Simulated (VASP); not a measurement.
# LiPb in VASP: a series of runs

Runs on LiPb. Level: PBEsol. Tasks: single point.

Everything below comes from runs of VASP 6.6.1. Logs are shortened: lines on timing, memory, paths and dates and some standing lists are left out, and cuts for length are marked.

## 1. The cell of the first run

Symmetry: Pm-3m, No. 221, cubic system. Conventional cell: a = 3.416 Å, b = 3.416 Å, c = 3.416 Å, α = 90.00°, β = 90.00°, γ = 90.00°. Within 3.9 Å of Li (site symmetry m-3m) lie 8 Pb at 2.96 Å and 6 Li at 3.42 Å. Within 3.9 Å of Pb (site symmetry m-3m) lie 8 Li at 2.96 Å and 6 Pb at 3.42 Å.

## 2. Single point, PBEsol (strain -0.030 along x and y, -0.030 along z)

INCAR reads:

```
PREC = Accurate ; ENCUT = 520
EDIFF = 1E-6 ; ISMEAR = 0
SIGMA = 0.15 ; LREAL = False
LASPH = True ; NELM = 100
ALGO = Fast ; ISIF = 2
LWAVE = False ; LCHARG = False
GGA = PS ; NBANDS = 16
```

KPOINTS reads:

```
Automatic mesh
0
Gamma
  14 14 14
```

POSCAR reads:

```
LiPb
1.0
    3.4163400000      0.0000000000      0.0000000000
    0.0000000000      3.4163400000      0.0000000000
    0.0000000000      0.0000000000      3.4163400000
Li Pb
1 1
Direct
    0.5000000000      0.5000000000      0.5000000000
    0.0000000000      0.0000000000      0.0000000000
```

Potentials or basis: VASP PAW PBE potentials, release 64 (Li_sv, Pb_d).

The run is started by

```sh
> cat potpaw_PBE.64/Li_sv/POTCAR potpaw_PBE.64/Pb_d/POTCAR > POTCAR
> mpirun -np 1 vasp_std > vasp.out
```

OUTCAR:

```text
PREC = Accurate
   ENCUT = 520
   EDIFF = 1E-6
   ISMEAR = 0
   LREAL = False
   LASPH = True
   NELM = 100
   ISIF = 2
   GGA = PS

 ion  position               nearest neighbor table
   1  0.500  0.500  0.500-   2 2.96   2 2.96   2 2.96   2 2.96   2 2.96   2 2.96   2 2.96   2 2.96

   2  0.000  0.000  0.000-   1 2.96   1 2.96   1 2.96   1 2.96   1 2.96   1 2.96   1 2.96   1 2.96

  LATTYP: Found a simple cubic cell.
 ALAT       =     3.4163400000

  Lattice vectors:

 A1 = (   3.4163400000,   0.0000000000,   0.0000000000)
 A2 = (   0.0000000000,   3.4163400000,   0.0000000000)
 A3 = (   0.0000000000,   0.0000000000,   3.4163400000)

Analysis of symmetry for initial positions (statically):
=====================================================================
 Subroutine PRICEL returns:
 Original cell was already a primitive cell.

 Routine SETGRP: Setting up the symmetry group for a
 simple cubic supercell.

 Subroutine GETGRP returns: Found 48 space group operations
 (whereof 48 operations were pure point group operations)
 out of a pool of 48 trial point group operations.

The static configuration has the point symmetry O_h .

Analysis of symmetry for dynamics (positions and initial velocities):
=====================================================================
 Subroutine PRICEL returns:
 Original cell was already a primitive cell.

 Routine SETGRP: Setting up the symmetry group for a
 simple cubic supercell.

 Subroutine GETGRP returns: Found 48 space group operations
 (whereof 48 operations were pure point group operations)
 out of a pool of 48 trial point group operations.

The dynamic configuration has the point symmetry O_h .

 Subroutine INISYM returns: Found 48 space group operations
 (whereof 48 operations are pure point group operations),
 and found     1 'primitive' translations

----------------------------------------------------------------------------------------

                                     Primitive cell

  volume of cell :      39.8734

  direct lattice vectors                    reciprocal lattice vectors
     3.416340000  0.000000000  0.000000000     0.292710913  0.000000000  0.000000000
     0.000000000  3.416340000  0.000000000     0.000000000  0.292710913  0.000000000
     0.000000000  0.000000000  3.416340000     0.000000000  0.000000000  0.292710913

  length of vectors
     3.416340000  3.416340000  3.416340000     0.292710913  0.292710913  0.292710913

  position of ions in fractional coordinates (direct lattice)
     0.500000000  0.500000000  0.500000000
[... 81 lines left out ...]
   NSW    =      0    number of steps for IOM
   IBRION =     -1    ionic relax: 0-MD 1-quasi-New 2-CG
   NFREE  =      0    steps in history (QN), initial steepest desc. (CG)
   ISIF   =      2    stress and relaxation
   ISYM   =      2    0-nonsym 1-usesym 2-fastsym
   POTIM  = 0.5000    time-step for ionic-motion
   TEBEG  =    0.0;   TEEND  =   0.0 temperature during run
   PSTRESS=    0.0 pullay stress
   NELECT =      17.0000    total number of electrons
   NUPDOWN=      -1.0000    fix difference up-down
   EMIN   =  10.00;   EMAX   =-10.00  energy-range for DOS
   EFERMI =   0.00;   METHOD = LEGACY
   ISMEAR =     0;   SIGMA  =   0.15  broadening in eV -4-tet -1-fermi 0-gaus
   EFERMI_NEDOS =   21; number of points for ismear=-14 and -15
   IALGO  =     68    algorithm
   IMIX   =      4    mixing-type and parameters
     AMIX     =   0.40;   BMIX     =  1.00
     AMIX_MAG =   1.60;   BMIX_MAG =  1.00
  volume/ion in A,a.u.               =      19.94       134.54
  Fermi-wavevector in a.u.,A,eV,Ry     =   1.232149  2.328425 20.656260  1.518192
  Thomas-Fermi vector in A             =   2.366931
   LORBIT       =      0    0 simple, 1 ext, 2 COOP (PROOUT), +10 PAW based schemes
   GGA     = PS    functional components
   LHFCALC =     F    Hartree Fock is set to
   AEXX    =    0.0000 exact exchange contribution
   IVDW    =     0    specifies the selected vdW correction
   LEPSILON=     F    determine dielectric tensor
   LRPA    =     F    only Hartree local field effects (RPA)
 non-spin polarized calculation
 RMM-DIIS sequential band-by-band and
 Gauss-broadening in eV      SIGMA  =   0.15
  energy-cutoff  :      520.00
  volume of cell :       39.87
 maximum number of plane-waves:      1108
 NGX is ok and might be reduce to    28
   NGX = 13   NGY = 13   NGZ = 13

 number of electron      16.9999991 magnetization

 Free energy of the ion-electron system (eV)
  ---------------------------------------------------
  ext. energy  EPLUGINS =         0.00000000
  ---------------------------------------------------
  free energy    TOTEN  =        -6.52605592 eV

  energy without entropy =       -6.51827704  energy(sigma->0) =       -6.52216648

 E-fermi :   6.4357     XC(G=0): -10.0247

 val. band max:        6.4280136965   @ k =   0.3571   0.2857   0.2857
 cond. band min:       6.4395772938   @ k =   0.2143   0.2143   0.1429
 fundamental gap:      0.0115635973
 Fermi energy:         6.4356745583

 k-point     1 :       0.0000    0.0000    0.0000
  band No.  band energies     occupation
      1     -39.5491      2.00000
      2     -10.5425      2.00000
      3     -10.5425      2.00000
      4     -10.1982      2.00000
      5     -10.1982      2.00000
      6     -10.1982      2.00000
[... 433 lines left out ...]
      3     -10.3406      2.00000
      4     -10.2812      2.00000
      5     -10.2442      2.00000
      6     -10.2311      2.00000
[... 8 lines left out ...]
     15      18.2794      0.00000
     16      20.5810      0.00000

 [... further k-points ...]

------------------------ aborting loop because EDIFF is reached ----------------------------------------

  FORCE on cell =-STRESS in cart. coord.  units (eV):
  Direction    XX          YY          ZZ          XY          YZ          ZX
  --------------------------------------------------------------------------------------
  -------------------------------------------------------------------------------------
  Total        0.8678160      0.8678160      0.8678160     -0.0000000      0.0000000     -0.0000000
  in kB       34.8702422     34.8702422     34.8702422     -0.0000000      0.0000000     -0.0000000
  external PRESSURE =      34.8702422 kB  Pullay stress =       0.0000000 kB

 VOLUME and BASIS-vectors are now :
 -----------------------------------------------------------------------------
  energy-cutoff  :      520.00
  volume of cell :       39.87
      direct lattice vectors                 reciprocal lattice vectors
     3.416340000  0.000000000  0.000000000     0.292710913  0.000000000  0.000000000
     0.000000000  3.416340000  0.000000000     0.000000000  0.292710913  0.000000000
     0.000000000  0.000000000  3.416340000     0.000000000  0.000000000  0.292710913

 POSITION                                       TOTAL-FORCE (eV/Angst)
 -----------------------------------------------------------------------------------
      1.70817      1.70817      1.70817         0.000000      0.000000      0.000000
      0.00000      0.00000      0.00000         0.000000      0.000000      0.000000
 -----------------------------------------------------------------------------------
    total drift:                               -0.000000      0.000000      0.000000

  FREE ENERGIE OF THE ION-ELECTRON SYSTEM (eV)
  ---------------------------------------------------
  free  energy   TOTEN  =        -6.5260559245 eV

  energy  without entropy=       -6.5182770441  energy(sigma->0) =       -6.52216648
```

stdout:

```text
POSCAR found type information on POSCAR LiPb
 POSCAR found :  2 types and       2 ions
 scaLAPACK will be used
 -----------------------------------------------------------------------------
|                                                                             |
|                                                                             |
|     You enforced a specific xc type in the INCAR file but a different       |
|     I HOPE YOU KNOW WHAT YOU ARE DOING!                                     |
|                                                                             |
 -----------------------------------------------------------------------------

 LDA part: xc-table for (Slater+PW92), standard interpolation
 POSCAR, INCAR and KPOINTS ok, starting setup
 FFT: planning ... GRIDC
 FFT: planning ... GRID_SOFT
 FFT: planning ... GRID
 WAVECAR not read
 entering main loop
WARNING in EDDRMM: call to ZHEGV failed, returncode =   6  3     10
```

Wall time 61 s (1 thread of Intel Xeon 6975P-C (Granite Rapids), shared host); peak memory 0.2 GiB.

Results:

- Free energy: -6.5261 eV
- Band gap on the k mesh: zero (an odd number of electrons rules out a gap without spin polarisation)

Caveat: the cell differs from its parent crystal (strain -0.030 along x and y, -0.030 along z); the cutoff is under 1.25 times the usual one of these potentials, so pressure, stress and relaxed cells hold a basis-set (Pulay) error; the PAW data sets were made with another functional, which shifts forces and pressure a little; spin-orbit coupling is left out, which moves the levels of the heavy elements.

## 3. Single point, PBEsol (strain -0.030 along x and y, +0.000 along z)

INCAR reads:

```
SYSTEM = LiPb
ALGO     = Fast           ! electronic algorithm
EDIFF    = 1E-6           ! SCF threshold, eV
ENCUT    = 520            ! plane-wave cutoff, eV
GGA      = PS             ! functional
ISIF     = 2              ! what is computed and relaxed
ISMEAR   = 0              ! smearing method
LASPH    = .TRUE.         ! aspherical terms in the spheres
LCHARG   = .FALSE.        ! write CHGCAR
LREAL    = .FALSE.        ! projectors in reciprocal space
LWAVE    = .FALSE.        ! write WAVECAR
NBANDS   = 16             ! bands
NELM     = 60             ! most SCF steps
PREC     = Accurate       ! precision mode
SIGMA    = 0.15           ! smearing width, eV
```

KPOINTS reads:

```
k-points
0
G
  14 14 14
  0 0 0
```

Changes to POSCAR since step 2:

```diff
@@ -4,3 +4,3 @@
     0.0000000000      3.4163400000      0.0000000000
-    0.0000000000      0.0000000000      3.4163400000
+    0.0000000000      0.0000000000      3.5220000000
 Li Pb
```

Potentials or basis: VASP PAW PBE potentials, release 64 (Li_sv, Pb_d).

The run is started by

```sh
> cat potpaw_PBE.64/Li_sv/POTCAR potpaw_PBE.64/Pb_d/POTCAR > POTCAR
> mpirun -np 1 vasp_std > vasp.out
```

OUTCAR:

```text
SYSTEM = LiPb
   EDIFF = 1E-6
   ENCUT = 520
   GGA = PS
   ISIF = 2
   ISMEAR = 0
   LASPH = .TRUE.
   LREAL = .FALSE.
   NELM = 60
   PREC = Accurate

 ion  position               nearest neighbor table
   1  0.500  0.500  0.500-   2 2.99   2 2.99   2 2.99   2 2.99   2 2.99   2 2.99   2 2.99   2 2.99

   2  0.000  0.000  0.000-   1 2.99   1 2.99   1 2.99   1 2.99   1 2.99   1 2.99   1 2.99   1 2.99

  LATTYP: Found a simple tetragonal cell.
 ALAT       =     3.4163400000
 C/A-ratio  =     1.0309278351

  Lattice vectors:

 A1 = (   3.4163400000,   0.0000000000,   0.0000000000)
 A2 = (   0.0000000000,   3.4163400000,   0.0000000000)
 A3 = (   0.0000000000,   0.0000000000,   3.5220000000)

Analysis of symmetry for initial positions (statically):
=====================================================================
 Subroutine PRICEL returns:
 Original cell was already a primitive cell.

 Routine SETGRP: Setting up the symmetry group for a
 simple tetragonal supercell.

 Subroutine GETGRP returns: Found 16 space group operations
 (whereof 16 operations were pure point group operations)
 out of a pool of 16 trial point group operations.

The static configuration has the point symmetry D_4h.

[... 164 lines left out ...]
 val. band max:        6.1187342591   @ k =   0.2143   0.1429   0.2143
 cond. band min:       6.1371811301   @ k =   0.2143   0.2143   0.0714
 fundamental gap:      0.0184468710
 Fermi energy:         6.1298121820

 k-point     1 :       0.0000    0.0000    0.0000
  band No.  band energies     occupation
      1     -39.8518      2.00000
      2     -10.8171      2.00000
      3     -10.7786      2.00000
      4     -10.4869      2.00000
      5     -10.4869      2.00000
      6     -10.4725      2.00000
[... 433 lines left out ...]
      3     -10.6128      2.00000
      4     -10.5717      2.00000
      5     -10.5205      2.00000
      6     -10.5164      2.00000
[... 8 lines left out ...]
     15      18.0658      0.00000
     16      19.7337      0.00000

 [... further k-points ...]

------------------------ aborting loop because EDIFF is reached ----------------------------------------

  FORCE on cell =-STRESS in cart. coord.  units (eV):
  Direction    XX          YY          ZZ          XY          YZ          ZX
  --------------------------------------------------------------------------------------
  -------------------------------------------------------------------------------------
  Total        0.6306601      0.6306601      0.2911751      0.0000000      0.0000000      0.0000000
  in kB       24.5807080     24.5807080     11.3488888      0.0000000      0.0000000      0.0000000
  external PRESSURE =      20.1701016 kB  Pullay stress =       0.0000000 kB

 VOLUME and BASIS-vectors are now :
 -----------------------------------------------------------------------------
  energy-cutoff  :      520.00
  volume of cell :       41.11
      direct lattice vectors                 reciprocal lattice vectors
     3.416340000  0.000000000  0.000000000     0.292710913  0.000000000  0.000000000
     0.000000000  3.416340000  0.000000000     0.000000000  0.292710913  0.000000000
     0.000000000  0.000000000  3.522000000     0.000000000  0.000000000  0.283929585

 POSITION                                       TOTAL-FORCE (eV/Angst)
 -----------------------------------------------------------------------------------
      1.70817      1.70817      1.76100         0.000000      0.000000      0.000000
      0.00000      0.00000      0.00000         0.000000      0.000000      0.000000
 -----------------------------------------------------------------------------------
    total drift:                               -0.000000      0.000000      0.000000

  FREE ENERGIE OF THE ION-ELECTRON SYSTEM (eV)
  ---------------------------------------------------
  free  energy   TOTEN  =        -6.5448817202 eV

  energy  without entropy=       -6.5379153142  energy(sigma->0) =       -6.54139852
```

stdout:

```text
POSCAR found type information on POSCAR LiPb
 POSCAR found :  2 types and       2 ions
 scaLAPACK will be used
 -----------------------------------------------------------------------------
|                                                                             |
|                                                                             |
|     You enforced a specific xc type in the INCAR file but a different       |
|     I HOPE YOU KNOW WHAT YOU ARE DOING!                                     |
|                                                                             |
 -----------------------------------------------------------------------------

 LDA part: xc-table for (Slater+PW92), standard interpolation
 POSCAR, INCAR and KPOINTS ok, starting setup
 FFT: planning ... GRIDC
 FFT: planning ... GRID_SOFT
 FFT: planning ... GRID
 WAVECAR not read
 entering main loop
WARNING in EDDRMM: call to ZHEGV failed, returncode =   8  4     12
WARNING in EDDRMM: call to ZHEGV failed, returncode =   6  3     14
WARNING in EDDRMM: call to ZHEGV failed, returncode =   8  4     14
WARNING in EDDRMM: call to ZHEGV failed, returncode =   8  4     15
WARNING in EDDRMM: call to ZHEGV failed, returncode =   8  4      9
WARNING in EDDRMM: call to ZHEGV failed, returncode =   8  4      8
```

Run time: 1.7 min. Hardware: 1 thread of Intel Xeon 6975P-C (Granite Rapids), shared host; peak memory 0.29 GiB.

Results:

| Quantity | Value |
| --- | --- |
| Free energy | -6.5449 eV |
| Band gap on the k mesh | zero (an odd number of electrons rules out a gap without spin polarisation) |

Caveat: the cell differs from its parent crystal (strain -0.030 along x and y, +0.000 along z); the cutoff is under 1.25 times the usual one of these potentials, so pressure, stress and relaxed cells hold a basis-set (Pulay) error; the PAW data sets were made with another functional, which shifts forces and pressure a little; spin-orbit coupling is left out, which moves the levels of the heavy elements.
